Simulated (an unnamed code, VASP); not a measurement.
# Cross-check of MgF2 (P4_2/mnm) between VASP and the unnamed code, part 2 of 2

Aim: how closely do two programs agree when they are given the same cell, functional and k mesh? The cell is taken from a series of runs on this material, whose earlier steps may have relaxed, scaled, displaced or heated it; both programs get it as it stands.

VASP 6.6.1 and the unnamed code.

So far. Step 2 (VASP: single point, HSE06): The run ends at a pressure of -0.66 GPa, with forces up to 0.0019 eV/Å.

### Step 3. The unnamed code: single point, HSE06

Level of this step: the unnamed code beside VASP: Kohn-Sham DFT, plane waves, HSE06 (unnamed code).

The unnamed code runs on its PAW soft_1 files.

The same cell, functional, mesh and smearing now go to the unnamed code.

input.yaml

```yaml
crystal:
  lattice:
    - [4.6394280289, 0.0, 0.0]
    - [0.0, 4.6394280289, 0.0]
    - [0.0, 0.0, 3.0635973228]
  atoms:
    - { symbol: Mg, position: [0.5, 0.5, 0.5] }
    - { symbol: Mg, position: [0.0, 0.0, 0.0] }
    - { symbol: F, position: [0.6965425054, 0.6965425054, 0.0] }
    - { symbol: F, position: [0.8034574946, 0.1965425054, 0.5] }
    - { symbol: F, position: [0.3034574946, 0.3034574946, 0.0] }
    - { symbol: F, position: [0.1965425054, 0.8034574946, 0.5] }
basis:
  ecutwfc: 420
  xc_grid: 2
hamiltonian:
  xc: hse06
  pseudopotentials: { kind: paw, paw: { folder: soft_1 } }
kpoints:
  mp_grid: { grid: [4, 4, 6] }
scf:
  occupations: { method: fermi_dirac, width: 0.01 }
  max_iter: 150
output:
  forces: true
  stress: true
checkpoint:
  write: "../hse06.run"
  compress: false
  write_wavefunctions: false
  write_every: 100000
```

On the command line:

```sh
$ dft run input.yaml --threads 8 --pin off --max-ram 15073MiB --backend cpu --events-out ev --progress --plain --runs-dir out
```

Numbers of over 12 decimals in the logs are rounded to 6 here.

The log of the run:

```text
Warning: output.stress: scf.convergence.dr2_threshold = 1e-7 eV (the SCF's general default) is looser than the 6e-10 eV advised for a printed stress (1e-10 eV for each atom of the cell: 6). What an SCF threshold leaves in a stress goes as its square root, and in the free energy as the threshold itself, and one threshold admits the most on a small cell: [figures from the program's tests cut] Set scf.convergence.dr2_threshold to 6e-10 eV or tighter. The threshold is an SCF's pass mark: one that does not reach it within its budget of iterations ends unconverged, or closes short of it on a stop that the run arms, and scf.convergence.dr2_threshold's page says what that costs each kind of run
Warning: output.stress: scf.exx.energy_threshold = 1e-6 eV is looser than the 6e-8 eV advised for a stress under a hybrid functional (1e-8 eV for each atom of the cell: 6). Every SCF of the exchange loop can meet its threshold on dr2 while the loop round them stops early: no threshold on dr2 bounds what that leaves in the stress. Set scf.exx.energy_threshold to 6e-8 eV or tighter. The threshold is the loop's pass mark: a loop that does not reach it within its budget of cycles ends unconverged, and scf.exx.energy_threshold's page has the law
Engine: dft, x86_64-unknown-linux-gnu
Pseudopotentials: kind: paw
Pseudopotential: Mg, paw, valence charge 10, recommended cutoff 420 eV (normal), soft_1/Mg.paw
Pseudopotential: F, paw, valence charge 7, recommended cutoff 420 eV (normal), soft_1/F.paw
Functional definition: HSE06
  parameter a = 0.25
  parameter omega = 0.11/bohr
  exchange = pbe_x - a*pbe_x_sr(omega) + a*exact_x_sr(omega)
  correlation = pbe_c
Crystal: 6 atoms, lattice volume = 65.942 Å³
Basis set: ecut = 420 eV, 1259 PW (Γ), exchange–correlation on 64×64×48 points (8 copies of the dense FFT grid, shifted against one another)
Bands: 30, of which v1, the nominal top of the filled ones, is band 24 counted from 1 (23 counted from 0)
Symmetry: 16 space group operations
Space group: P42/mnm (ITA 136), of the structure as read, at distance tolerance 4.0e-5 Å
k-points: 24 of 96
Non-local potential: Mg, projectors of the file, l = 0: 3, l = 1: 2, l = 2: 1
Non-local potential: F, projectors of the file, l = 0: 2, l = 1: 2, l = 2: 1
PAW form: soft (Blöchl's): semilocal exchange-correlation on the pseudo side does not see the compensation charge
PAW frozen core: Mg, regenerated for the run's functional, and the local potential with it (the file was generated under x = pbe(κ = 0.804, μ = 0.219515), c = pbe(β = 0.066725))
PAW frozen core: F, regenerated for the run's functional, and the local potential with it (the file was generated under x = pbe(κ = 0.804, μ = 0.219515), c = pbe(β = 0.066725))
PAW one-centre angular grid: Mg, 110 points (default); XC on 96 Gauss nodes
PAW one-centre angular grid: F, 110 points (default); XC on 64 Gauss nodes
Initial density: superposition of atomic densities (chi_scale 0.1, normalization cell, long waves kept (reshape's long-wave potential 0.01 eV rms))
Initial wavefunctions: pseudopotential atomic-orbital guess
Functional: x = pbe(κ = 0.804, μ = 0.219515), c = pbe(β = 0.066725), warm-up for x = pbe(κ = 0.804, μ = 0.219515) + 0.25 (exact − pbe) at short range (hse, ω = 0.207870 Å⁻¹), c = pbe(β = 0.066725); HSE06 as pw.x's `hse` composes it (authors' and Libxc's form: `xc: wpbeh`)
SCF iter   1: F=—  HF=-7092.704188 eV  |F-HF|=—  |Δ(HF+E_count)|=         —  Δρ=1.10e-1  dr2=5.29e0  ethr=1.00e-1  ⟨swp⟩=6.0  Hψ=2204  notcnv=0
preconditioner: auto → none  [insulator: Δε(μ)=5.642 eV  Ē_g=18.670 eV  σ=0.010 eV  W_gap=1.00  n_scr=18 (ndim 8)  ℏωp=25.9 eV  f_vac=0.002  D(μ)=0.00/eV (n_scr^D=0)]
SCF iter   2: F=—  HF=-7091.111044 eV  |F-HF|=—  |Δ(HF+E_count)|=    1.59e0  Δρ=3.45e-2  dr2=6.36e-1  ethr=1.10e-2  ⟨swp⟩=3.9  Hψ=1807  notcnv=0  defer=5
SCF iter   3: F=—  HF=-7091.104674 eV  |F-HF|=—  |Δ(HF+E_count)|=   6.37e-3  Δρ=1.41e-2  dr2=6.82e-2  ethr=1.33e-3  ⟨swp⟩=5.0  Hψ=2068  notcnv=0  defer=18
iter 4 solved again at ethr=1.20e-5 eV; its pass at ethr=1.42e-4 eV (dr2=5.77e-3 eV) is discarded
SCF iter   4: F=—  HF=-7091.099142 eV  |F-HF|=—  |Δ(HF+E_count)|=   5.53e-3  Δρ=3.60e-3  dr2=5.70e-3  ethr=1.20e-5  ⟨swp⟩=2.8  Hψ=3413  notcnv=0  defer=6
SCF iter   5: F=-7091.099555 eV  HF=-7091.099474 eV  |F-HF|=8.11e-5  |Δ(HF+E_count)|=   3.31e-4  Δρ=6.58e-4  dr2=2.00e-4  ethr=1.19e-5  ⟨swp⟩=3.3  Hψ=1872  notcnv=0  defer=5
SCF 1 stopped early in 5 iterations: F = -7091.099555 eV  dr2 = 2.00e-4
  greatest PAW one-centre occupation: 1.000 electrons in one spin orbital (limit 2), on the Mg atom at site 1 (counted from 0), in its partial waves of l = 0
Initial density: handed on by an earlier stage of this run
Initial wavefunctions: those handed on with the density
Functional: x = pbe(κ = 0.804, μ = 0.219515) + 0.25 (exact − pbe) at short range (hse, ω = 0.207870 Å⁻¹), c = pbe(β = 0.066725); HSE06 as pw.x's `hse` composes it (authors' and Libxc's form: `xc: wpbeh`)
Exchange kernel: α = 0.2500, screened, ω = 0.2079 Å⁻¹, Wigner–Seitz truncation, v(0) = 1043.3908 eV·Å³, q-mesh 4×4×6, nearest image of the exchange supercell L = 18.38 Å, pair-density grid 30×30×20, without the augmentation charges, whose exchange is taken in its separable form by FFT convolution over the k-point mesh (sized by the pseudopotential files, 32×32×24 at the most), smooth part of the exact exchange by density-matrix convolution
Frozen-core exchange: fock
SCF iter   1: F=—  HF=-7091.285803 eV  |F-HF|=—  |Δ(HF+E_count)|=         —  Δρ=8.42e-3  dr2=4.29e-2  ethr=4.16e-6  ⟨swp⟩=5.7  Hψ=3105  notcnv=0
preconditioner: auto → none  [insulator: Δε(μ)=9.429 eV  Ē_g=22.579 eV  σ=0.010 eV  W_gap=1.00  n_scr=18 (ndim 8)  ℏωp=25.9 eV  f_vac=0.095  D(μ)=0.00/eV (n_scr^D=0)]
SCF iter   2: F=—  HF=-7091.273246 eV  |F-HF|=—  |Δ(HF+E_count)|=   1.26e-2  Δρ=3.60e-3  dr2=4.52e-3  ethr=4.16e-6  ⟨swp⟩=4.0  Hψ=2468  notcnv=0
SCF iter   3: F=—  HF=-7091.281335 eV  |F-HF|=—  |Δ(HF+E_count)|=   8.09e-3  Δρ=5.24e-4  dr2=1.79e-4  ethr=4.16e-6  ⟨swp⟩=3.9  Hψ=2021  notcnv=0  defer=7
SCF iter   4: F=—  HF=-7091.281301 eV  |F-HF|=—  |Δ(HF+E_count)|=   3.35e-5  Δρ=6.42e-5  dr2=4.16e-6  ethr=2.56e-7  ⟨swp⟩=3.0  Hψ=1638  notcnv=0  defer=1
SCF iter   5: F=-7091.281333 eV  HF=-7091.281341 eV  |F-HF|=7.57e-6  |Δ(HF+E_count)|=   3.96e-5  Δρ=2.78e-5  dr2=3.26e-7  ethr=2.43e-9  ⟨swp⟩=4.2  Hψ=2460  notcnv=0
SCF 2 stopped early in 5 iterations: F = -7091.281333 eV  dr2 = 3.26e-7
  Residual-converged pass: ⟨swp⟩=3.2  Hψ=1606  notcnv=0  max |occ|·‖R‖ = 6.1e-6 eV (tolerance 6.7e-6 eV)  dr2=3.26e-7  dr2_onsite=1.29e-7  max |Δocc| = 0.0e0
hybrid outer 1: dexx = +1.015e-2 eV, tail = 8.91e-5 eV
Exchange kernel: α = 0.2500, screened, ω = 0.2079 Å⁻¹, Wigner–Seitz truncation, v(0) = 1043.3908 eV·Å³, q-mesh 4×4×6, nearest image of the exchange supercell L = 18.38 Å, pair-density grid 30×30×20, without the augmentation charges, whose exchange is taken in its separable form by FFT convolution over the k-point mesh (sized by the pseudopotential files, 32×32×24 at the most), smooth part of the exact exchange by density-matrix convolution
Frozen-core exchange: fock
SCF iter   1: F=—  HF=-7091.281620 eV  |F-HF|=—  |Δ(HF+E_count)|=         —  Δρ=6.04e-5  dr2=1.24e-6  ethr=9.28e-7  ⟨swp⟩=4.2  Hψ=1548  notcnv=0
preconditioner: auto → none  [insulator: Δε(μ)=9.373 eV  Ē_g=22.516 eV  σ=0.010 eV  W_gap=1.00  n_scr=18 (ndim 8)  ℏωp=25.9 eV  f_vac=0.115  D(μ)=0.00/eV (n_scr^D=0)]
SCF iter   2: F=—  HF=-7091.281621 eV  |F-HF|=—  |Δ(HF+E_count)|=   4.02e-7  Δρ=2.10e-5  dr2=1.71e-7  ethr=2.45e-9  ⟨swp⟩=4.0  Hψ=2062  notcnv=0  defer=2
SCF iter   3: F=—  HF=-7091.281621 eV  |F-HF|=—  |Δ(HF+E_count)|=   2.10e-8  Δρ=6.55e-6  dr2=7.30e-9  ethr=3.05e-10  ⟨swp⟩=3.1  Hψ=1645  notcnv=0
SCF iter   4: F=-7091.281621 eV  HF=-7091.281621 eV  |F-HF|=1.14e-9  |Δ(HF+E_count)|=   3.99e-8  Δρ=1.60e-6  dr2=1.07e-9  ethr=1.13e-11  ⟨swp⟩=4.2  Hψ=2077  notcnv=0  defer=10
SCF 3 converged in 4 iterations: F = -7091.281621 eV  dr2 = 1.07e-9
  Residual-converged pass: ⟨swp⟩=3.0  Hψ=1636  notcnv=0  max |occ|·‖R‖ = 6.4e-7 eV (tolerance 7.7e-7 eV)  dr2=1.08e-9  dr2_onsite=5.42e-10  max |Δocc| = 0.0e0
hybrid outer 2: dexx = +4.870e-7 eV, tail = 4.33e-8 eV, Δε = 1.75e-3 eV (about 7.16e-5 eV left of the loop's levels), ΔF = 7.91e-4 eV/Å (tail 4.52e-4)
hybrid SCF converged: 2 outer / 9 inner (+5 warm-up), last move |dexx| = 4.87e-7 eV, tail = 4.33e-8 eV
Stability not checked: this state was not tested for a lower state beside it, because the functional holds exact exchange (a hybrid, or Hartree-Fock), whose exchange loop this test does not read (fock_operator; see scf.lower_state_search)
Free energy (F): -7091.281621 eV
Frozen-core exchange: fock
Harris-Foulkes:  -7091.281621 eV  (|F-HF|=1.14e-9)
Internal energy: -7091.281621 eV  (E = F + TS)
E sigma→0 (E₀):  -7091.281621 eV
Fermi energy:    5.202217 eV
--- Per-component energies (eV) ---
  E_band       = -961.899058
  E_kinetic    = 946.855279
  E_local      = -5537.155760  (includes V_loc(G=0)·N_el)
  E_nonlocal   = 731.307071
  E_hartree    = 1944.807911
  E_xc         = -292.813397
  E_vxc        = -372.603293  (∫ρ·V_xc dr)
  E_exx        = -210.892902  (= α·E_x^exact, valence–valence)
  E_paw        = -1285.411325  (= ΣΔE_a)
  E_vpaw       = -198.136394  (= ΣTr[D̂ρ^β])
  E_aug_tail   = 0.002564  (compensation charges beyond the density's cutoff)
  E_ewald      = -3387.790508
  E_core_change = -0.190553  (= ΣΔE_core)
  E_smearing   = -0.000000  (= −TS)
  E_closure    = -0.000001  (closes the sum)
  Σ components = -7091.281621   (vs F -7091.281621, Δ=0.00e0)
--- Forces (eV/Å), atoms counted from 1 ---
  atom   1  Mg     0.00000000    -0.00000000     0.00000000
  atom   2  Mg     0.00000000     0.00000000     0.00000000
  atom   3  F     -0.00393330    -0.00393330     0.00000000
  atom   4  F      0.00393330    -0.00393330     0.00000000
  atom   5  F      0.00393330     0.00393330     0.00000000
  atom   6  F     -0.00393330     0.00393330     0.00000000
  max |Σ_I F_I| component: 0.00e0 eV/Å
--- Stress (GPa, compression-positive) ---
       -0.004948       0.000000       0.000000
        0.000000      -0.004948       0.000000
        0.000000       0.000000      -0.448845
  P = ⅓ Tr σ = -0.1529 GPa (-1.529 kbar)
--- Band table (eV; the first three rows and the last of 24) ---
  k-point 0: bands = [... 20 lower, -0.1632, 0.2292, 0.2292, 0.5162, 9.8882, 15.1467]
  k-point 1: bands = [... 20 lower, -0.6378, 0.1310, 0.1310, 0.3777, 10.6908, 15.7722]
  k-point 2: bands = [... 20 lower, -1.0525, -0.1324, -0.1324, -0.0325, 12.5707, 16.5740]
  k-point 23: bands = [... 20 lower, -0.1163, -0.1163, 0.0442, 0.0442, 16.1499, 16.1499]
  guard bands above this table: 4 of the run's 30 bands. The solve was not asked for them (output.publish_guard_bands: true or output.eigenvalues: true publishes all)
```

It took 9.3 s on 8 threads of AMD EPYC 7B13 (Zen 3), shared host; peak memory 1.4 GiB.

Reading the cycles: dr2 is the Hartree energy of the density residual (eV), the measure of convergence; HF is the Harris–Foulkes estimate of the energy, which meets the free energy F at convergence.

The run ends at a pressure of -0.15 GPa, with forces up to 0.0056 eV/Å.

### Step 4. Differences

Known differences besides the potentials themselves: exact exchange at q = 0 is treated differently, which shows on coarse meshes; VASP keeps PBE cores, the unnamed code makes them for the functional; the data sets hold 48 valence electrons in the unnamed code (on its PAW soft_1 files) and 32 in VASP; the cutoff is 420 eV in the unnamed code and 520 eV in VASP; VASP takes a coarser grid for exact exchange (PRECFOCK = Fast). Total energies have different zeros and are not compared.

The two programs side by side:

```
              quantity  unnamed  VASP  difference
        pressure (GPa)   -0.15  -0.66       +0.51
gap on the k mesh (eV)   9.372  9.310      +0.062
```

The largest component of a force difference here is 3 meV/Å. A gap on the mesh is an upper bound, since the band edges may lie between its points.

### Step 5. Results

| Item | Value |
| --- | --- |
| difference in gap on the k mesh (single point, HSE06) | 0.062 eV |
| difference in pressure (single point, HSE06) | 0.51 GPa |

**Reading.** The difference in gap on the k mesh is 0.062 eV (single point, HSE06), within the 0.08 eV picked in this series as the mark of a large difference. The data sets hold unlike numbers of valence electrons (48 in the unnamed code and 32 in VASP), so part of the differences may come from the potentials. Such differences can come from data sets, numerical settings and the points named under the comparisons, not from the functional's error against experiment.

[Lines on the potential files, build, host, timing and source positions are cut from VASP's logs without a mark.]

[Logs are printed without paths, hosts, clocks, repeated set-up lines and the standing remarks that a program may print on its own settings, such as how far it seeks lower states.]

[Hosts, paths, dates, database ids (printed as entryN), source tags and the programs' standing remarks are cut or masked in the printed files.]

[VASP runs that did not converge can be left out without a line of their own.]
